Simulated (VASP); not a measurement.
# HfIr3 (Pm-3m) in VASP: single point with r2SCAN

Aim: the single point of HfIr3 with r2SCAN.

Everything below comes from runs of VASP 6.6.1. Logs are shortened: lines on timing, memory, paths and dates and some standing lists are left out, and cuts for length are marked.

## Step 1: The cell of the first run

Symmetry: Pm-3m, No. 221, cubic system. Conventional cell: a = 4.060 Å, b = 4.060 Å, c = 4.060 Å, α = 90.00°, β = 90.00°, γ = 90.00°. Within 3.8 Å of Hf (site symmetry m-3m) lie 12 Ir at 2.87 Å. Within 3.8 Å of Ir (site symmetry 4/mmm) lie 4 Hf at 2.87 Å and 8 Ir at 2.87 Å.

## Step 2: Single point, r2SCAN (equal strain along all axes, cell held: +3.0 %)

POSCAR

```
HfIr3
1.0
    4.0604231893      0.0000000000      0.0000000000
    0.0000000000      4.0604231893      0.0000000000
    0.0000000000      0.0000000000      4.0604231893
Hf Ir
1 3
Direct
    0.0000000000      0.0000000000      0.0000000000
    0.0000000000      0.5000000000      0.5000000000
    0.5000000000      0.0000000000      0.5000000000
    0.5000000000      0.5000000000      0.0000000000
```

INCAR.step1

```
  PREC = Accurate
  ENCUT = 520
  ISMEAR = 0
  SIGMA = 0.1
  LREAL = False
  LASPH = True
  NELM = 60
  NBANDS = 26
  GGA = PE
  ALGO = Normal
  EDIFF = 1E-4
  LWAVE = True
  LCHARG = False
```

INCAR.step2

```
  PREC = Accurate
  ENCUT = 520
  EDIFF = 1E-7
  ISMEAR = 0
  SIGMA = 0.1
  LREAL = False
  LASPH = True
  NELM = 60
  ALGO = Normal
  ISIF = 2
  LWAVE = False
  LCHARG = False
  METAGGA = R2SCAN
  LMIXTAU = True
  NBANDS = 26
  ISTART = 1
```

KPOINTS

```
regular mesh
0
Gamma
  14 14 14
```

Potentials or basis: VASP PAW PBE potentials, release 64 (Hf_pv, Ir).

Started as:

```
$ cat potpaw_PBE.64/Hf_pv/POTCAR potpaw_PBE.64/Ir/POTCAR > POTCAR
$ cp INCAR.step1 INCAR
$ mpirun -np 1 vasp_std > vasp.out
$ cp INCAR.step2 INCAR
$ mpirun -np 1 vasp_std > vasp.out
```

OUTCAR:

```text
PREC = Accurate
   ENCUT = 520
   EDIFF = 1E-7
   ISMEAR = 0
   LREAL = False
   LASPH = True
   NELM = 60
   ISIF = 2
   METAGGA = R2SCAN
   ISTART = 1

 ion  position               nearest neighbor table
   1  0.000  0.000  0.000-   2 2.87   3 2.87   4 2.87   2 2.87   3 2.87   2 2.87   4 2.87   2 2.87
                             3 2.87   4 2.87   3 2.87   4 2.87
   2  0.000  0.500  0.500-   1 2.87   3 2.87   4 2.87   1 2.87   4 2.87   1 2.87   3 2.87   1 2.87
                             3 2.87   4 2.87   4 2.87   3 2.87
   3  0.500  0.000  0.500-   1 2.87   2 2.87   4 2.87   1 2.87   4 2.87   2 2.87   4 2.87   4 2.87
                             1 2.87   2 2.87   1 2.87   2 2.87
   4  0.500  0.500  0.000-   1 2.87   2 2.87   3 2.87   2 2.87   3 2.87   1 2.87   3 2.87   3 2.87
                             1 2.87   2 2.87   2 2.87   1 2.87

  LATTYP: Found a simple cubic cell.
 ALAT       =     4.0604231893

  Lattice vectors:

 A1 = (   4.0604231893,   0.0000000000,   0.0000000000)
 A2 = (   0.0000000000,   4.0604231893,   0.0000000000)
 A3 = (   0.0000000000,   0.0000000000,   4.0604231893)

Analysis of symmetry for initial positions (statically):
=====================================================================
 Subroutine PRICEL returns:
 Original cell was already a primitive cell.

 Routine SETGRP: Setting up the symmetry group for a
 simple cubic supercell.

 Subroutine GETGRP returns: Found 48 space group operations
 (whereof 48 operations were pure point group operations)
 out of a pool of 48 trial point group operations.

The static configuration has the point symmetry O_h .

Analysis of symmetry for dynamics (positions and initial velocities):
=====================================================================
 Subroutine PRICEL returns:
 Original cell was already a primitive cell.

 Routine SETGRP: Setting up the symmetry group for a
 simple cubic supercell.

 Subroutine GETGRP returns: Found 48 space group operations
 (whereof 48 operations were pure point group operations)
 out of a pool of 48 trial point group operations.

The dynamic configuration has the point symmetry O_h .

 Subroutine INISYM returns: Found 48 space group operations
 (whereof 48 operations are pure point group operations),
 and found     1 'primitive' translations

----------------------------------------------------------------------------------------

                                     Primitive cell

  volume of cell :      66.9443

  direct lattice vectors                    reciprocal lattice vectors
     4.060423189  0.000000000  0.000000000     0.246279748  0.000000000  0.000000000
     0.000000000  4.060423189  0.000000000     0.000000000  0.246279748  0.000000000
     0.000000000  0.000000000  4.060423189     0.000000000  0.000000000  0.246279748

  length of vectors
     4.060423189  4.060423189  4.060423189     0.246279748  0.246279748  0.246279748

  position of ions in fractional coordinates (direct lattice)
     0.000000000  0.000000000  0.000000000
     0.000000000  0.500000000  0.500000000
     0.500000000  0.000000000  0.500000000
     0.500000000  0.500000000  0.000000000

  ion indices of the primitive-cell ions
   primitive index   ion index
                 1           1
                 2           2
                 3           3
                 4           4

----------------------------------------------------------------------------------------

 KPOINTS: regular mesh

Automatic generation of k-mesh.
 Grid dimensions read from file:
 generate k-points for:   14   14   14

 Generating k-lattice:

  Cartesian coordinates                     Fractional coordinates (reciprocal lattice)
     0.017591411  0.000000000  0.000000000     0.071428571  0.000000000  0.000000000
     0.000000000  0.017591411  0.000000000     0.000000000  0.071428571  0.000000000
     0.000000000  0.000000000  0.017591411     0.000000000  0.000000000  0.071428571

  Length of vectors
     0.017591411  0.017591411  0.017591411

  Shift w.r.t. Gamma in fractional coordinates (k-lattice)
     0.000000000  0.000000000  0.000000000

 Subroutine IBZKPT returns following result:
 ===========================================

 Found    120 irreducible k-points:

 Following reciprocal coordinates:
            Coordinates               Weight
  0.000000  0.000000  0.000000      1.000000
  0.071429  0.000000  0.000000      6.000000
  0.142857  0.000000  0.000000      6.000000
  0.214286  0.000000  0.000000      6.000000
  0.285714  0.000000  0.000000      6.000000
  0.357143  0.000000  0.000000      6.000000
[... 16 lines left out ...]
  0.285714  0.214286  0.000000     24.000000
  0.357143  0.214286  0.000000     24.000000
 [... further k-points ...]
   k-points           NKPTS =    120   k-points in BZ     NKDIM =    120   number of bands    NBANDS=     26
   number of dos      NEDOS =    301   number of ions     NIONS =      4
   total plane-waves  NPLWV =  27000
   dimension x,y,z NGX =    30 NGY =   30 NGZ =   30
   dimension x,y,z NGXF=    60 NGYF=   60 NGZF=   60
   ions per type =               1   3
   NGX,Y,Z   is equivalent  to a cutoff of  12.28, 12.28, 12.28 a.u.
   NGXF,Y,Z  is equivalent  to a cutoff of  24.57, 24.57, 24.57 a.u.
 SYSTEM =  unknown system
   PREC   = accura    normal or accurate (medium, high low for compatibility)
   ISTART =      1    job   : 0-new  1-cont  2-samecut
   ICHARG =      0    charge: 1-file 2-atom 10-const
   ISPIN  =      1    spin polarized calculation?
   LNONCOLLINEAR =      F non collinear calculations
   LSORBIT =      F    spin-orbit coupling
   LASPH  =      T    aspherical Exc in radial PAW
   ENCUT  =  520.0 eV  38.22 Ry    6.18 a.u.   7.55  7.55  7.55*2*pi/ulx,y,z
   NELM   =     60;   NELMIN=  2; NELMDL=  0     # of ELM steps
   EDIFF  = 0.1E-06   stopping-criterion for ELM
   LREAL  =      F    real-space projection
   EDIFFG = 0.1E-05   stopping-criterion for IOM
   NSW    =      0    number of steps for IOM
   IBRION =     -1    ionic relax: 0-MD 1-quasi-New 2-CG
   NFREE  =      0    steps in history (QN), initial steepest desc. (CG)
   ISIF   =      2    stress and relaxation
   ISYM   =      2    0-nonsym 1-usesym 2-fastsym
   POTIM  = 0.5000    time-step for ionic-motion
   TEBEG  =    0.0;   TEEND  =   0.0 temperature during run
   PSTRESS=    0.0 pullay stress
   NELECT =      37.0000    total number of electrons
   NUPDOWN=      -1.0000    fix difference up-down
   EMIN   =  10.00;   EMAX   =-10.00  energy-range for DOS
   EFERMI =   0.00;   METHOD = LEGACY
   ISMEAR =     0;   SIGMA  =   0.10  broadening in eV -4-tet -1-fermi 0-gaus
   EFERMI_NEDOS =   21; number of points for ismear=-14 and -15
   IALGO  =     38    algorithm
   IMIX   =      4    mixing-type and parameters
     AMIX     =   0.40;   BMIX     =  1.00
     AMIX_MAG =   1.60;   BMIX_MAG =  1.00
  volume/ion in A,a.u.               =      16.74       112.94
  Fermi-wavevector in a.u.,A,eV,Ry     =   1.343499  2.538846 24.558384  1.804990
  Thomas-Fermi vector in A             =   2.471568
   LORBIT       =      0    0 simple, 1 ext, 2 COOP (PROOUT), +10 PAW based schemes
   METAGGA = R2SCAN    functional components
   LHFCALC =     F    Hartree Fock is set to
   AEXX    =    0.0000 exact exchange contribution
   IVDW    =     0    specifies the selected vdW correction
   LEPSILON=     F    determine dielectric tensor
   LRPA    =     F    only Hartree local field effects (RPA)
 non-spin polarized calculation
 Gauss-broadening in eV      SIGMA  =   0.10
  energy-cutoff  :      520.00
  volume of cell :       66.94
 maximum number of plane-waves:      1856
   NGX = 15   NGY = 15   NGZ = 15

 number of electron      36.9999996 magnetization

 Free energy of the ion-electron system (eV)
  ---------------------------------------------------
  ext. energy  EPLUGINS =         0.00000000
  ---------------------------------------------------
  free energy    TOTEN  =      -205.40970852 eV

  energy without entropy =     -205.39424928  energy(sigma->0) =     -205.40197890

 E-fermi :   6.9794     XC(G=0): -14.0580

 val. band max:        6.9732015696   @ k =   0.2143   0.2143   0.2143
 cond. band min:       6.9862636892   @ k =   0.3571   0.1429   0.0000
 fundamental gap:      0.0130621195
 Fermi energy:         6.9794160942

 k-point     1 :       0.0000    0.0000    0.0000
  band No.  band energies     occupation
      1     -24.4264      2.00000
      2     -24.4264      2.00000
      3     -24.4264      2.00000
      4      -2.1835      2.00000
      5       1.2234      2.00000
      6       1.2234      2.00000
[... 18 lines left out ...]
     25      13.2408      0.00000
     26      13.2408      0.00000

 k-point     2 :       0.0714    0.0000    0.0000
  band No.  band energies     occupation
      1     -24.4291      2.00000
      2     -24.4268      2.00000
      3     -24.4268      2.00000
      4      -2.1121      2.00000
      5       1.2530      2.00000
      6       1.2815      2.00000
[... 18 lines left out ...]
     25      13.2316      0.00000
     26      13.2570      0.00000

 k-point     3 :       0.1429    0.0000    0.0000
  band No.  band energies     occupation
      1     -24.4368      2.00000
      2     -24.4279      2.00000
      3     -24.4279      2.00000
      4      -1.9005      2.00000
      5       1.3253      2.00000
      6       1.4281      2.00000
[... 18 lines left out ...]
     25      13.1961      0.00000
     26      13.4296      0.00000

 k-point     4 :       0.2143    0.0000    0.0000
  band No.  band energies     occupation
      1     -24.4479      2.00000
      2     -24.4295      2.00000
      3     -24.4295      2.00000
      4      -1.5566      2.00000
      5       1.4160      2.00000
      6       1.6471      2.00000
[... 18 lines left out ...]
     25      13.1524      0.00000
     26      13.9059      0.00000
[... 496 lines left out ...]
      1     -24.4528      2.00000
      2     -24.4423      2.00000
      3     -24.4326      2.00000
      4      -0.9826      2.00000
      5       1.8724      2.00000
      6       1.9015      2.00000
[... 18 lines left out ...]
     25      11.8065      0.00000
     26      13.5485      0.00000

 k-point    23 :       0.2857    0.2143    0.0000
  band No.  band energies     occupation
      1     -24.4600      2.00000
      2     -24.4452      2.00000
      3     -24.4343      2.00000
      4      -0.5591      2.00000
      5       1.9628      2.00000
      6       2.1286      2.00000
[... 18 lines left out ...]
     25      11.5881      0.00000
     26      13.6407      0.00000

 k-point    24 :       0.3571    0.2143    0.0000
  band No.  band energies     occupation
      1     -24.4679      2.00000
      2     -24.4464      2.00000
      3     -24.4358      2.00000
      4      -0.0487      2.00000
      5       1.9047      2.00000
      6       2.3946      2.00000
[... 18 lines left out ...]
     25      11.5387      0.00000
     26      13.8262      0.00000

 [... further k-points ...]
[... 5 lines left out ...]
  --------------------------------------------------------------------------------------
  -------------------------------------------------------------------------------------
  Total       -9.0811775     -9.0811775     -9.0811775     -0.0000000      0.0000000     -0.0000000
  in kB     -217.3395928   -217.3395928   -217.3395928     -0.0000000      0.0000000     -0.0000000
  external PRESSURE =    -217.3395928 kB  Pullay stress =       0.0000000 kB

 VOLUME and BASIS-vectors are now :
 -----------------------------------------------------------------------------
  energy-cutoff  :      520.00
  volume of cell :       66.94
      direct lattice vectors                 reciprocal lattice vectors
     4.060423189  0.000000000  0.000000000     0.246279748  0.000000000  0.000000000
     0.000000000  4.060423189  0.000000000     0.000000000  0.246279748  0.000000000
     0.000000000  0.000000000  4.060423189     0.000000000  0.000000000  0.246279748

 POSITION                                       TOTAL-FORCE (eV/Angst)
 -----------------------------------------------------------------------------------
      0.00000      0.00000      0.00000         0.000000      0.000000      0.000000
      0.00000      2.03021      2.03021         0.000000      0.000000      0.000000
      2.03021      0.00000      2.03021         0.000000      0.000000      0.000000
      2.03021      2.03021      0.00000         0.000000      0.000000      0.000000
 -----------------------------------------------------------------------------------
    total drift:                                0.000000      0.000000     -0.000000

  FREE ENERGIE OF THE ION-ELECTRON SYSTEM (eV)
  ---------------------------------------------------
  free  energy   TOTEN  =      -205.4097085192 eV

  energy  without entropy=     -205.3942492825  energy(sigma->0) =     -205.40197890
```

It took 6.3 min on 1 thread of AMD EPYC 9R45 (Zen 5), shared host; peak memory 0.29 GiB.

What came out:

- Free energy: -205.4097 eV
- Pressure: -21.7 GPa
- Band gap on the k mesh: zero (an odd number of electrons rules out a gap without spin polarisation)

Levels at points of the mesh, in eV from the Fermi level:
```csv
k point,band 15,band 16,band 17,band 18,band 19,band 20,band 21,band 22,band 23,band 24
"(0.00, 0.00, 0.00)",-0.06,1.19,1.75,1.75,1.75,2.73,2.73,2.73,4.50,4.50
"(0.50, 0.00, 0.00)",-1.50,-1.07,-0.99,-0.99,0.25,1.76,2.07,2.07,3.31,3.60
"(0.50, 0.50, 0.00)",-1.49,-1.47,-1.47,-1.35,-0.74,-0.49,2.93,2.93,3.00,3.00
"(0.50, 0.50, 0.50)",-1.52,0.15,0.65,0.65,0.65,1.27,1.27,1.27,3.65,3.65
```

Caveat: the cell differs from its parent crystal (equal strain along all axes, cell held: +3.0 %); the cell stands under tension; the PAW data sets were made with another functional, which shifts forces and pressure a little; spin-orbit coupling is left out, which moves the levels of the heavy elements.
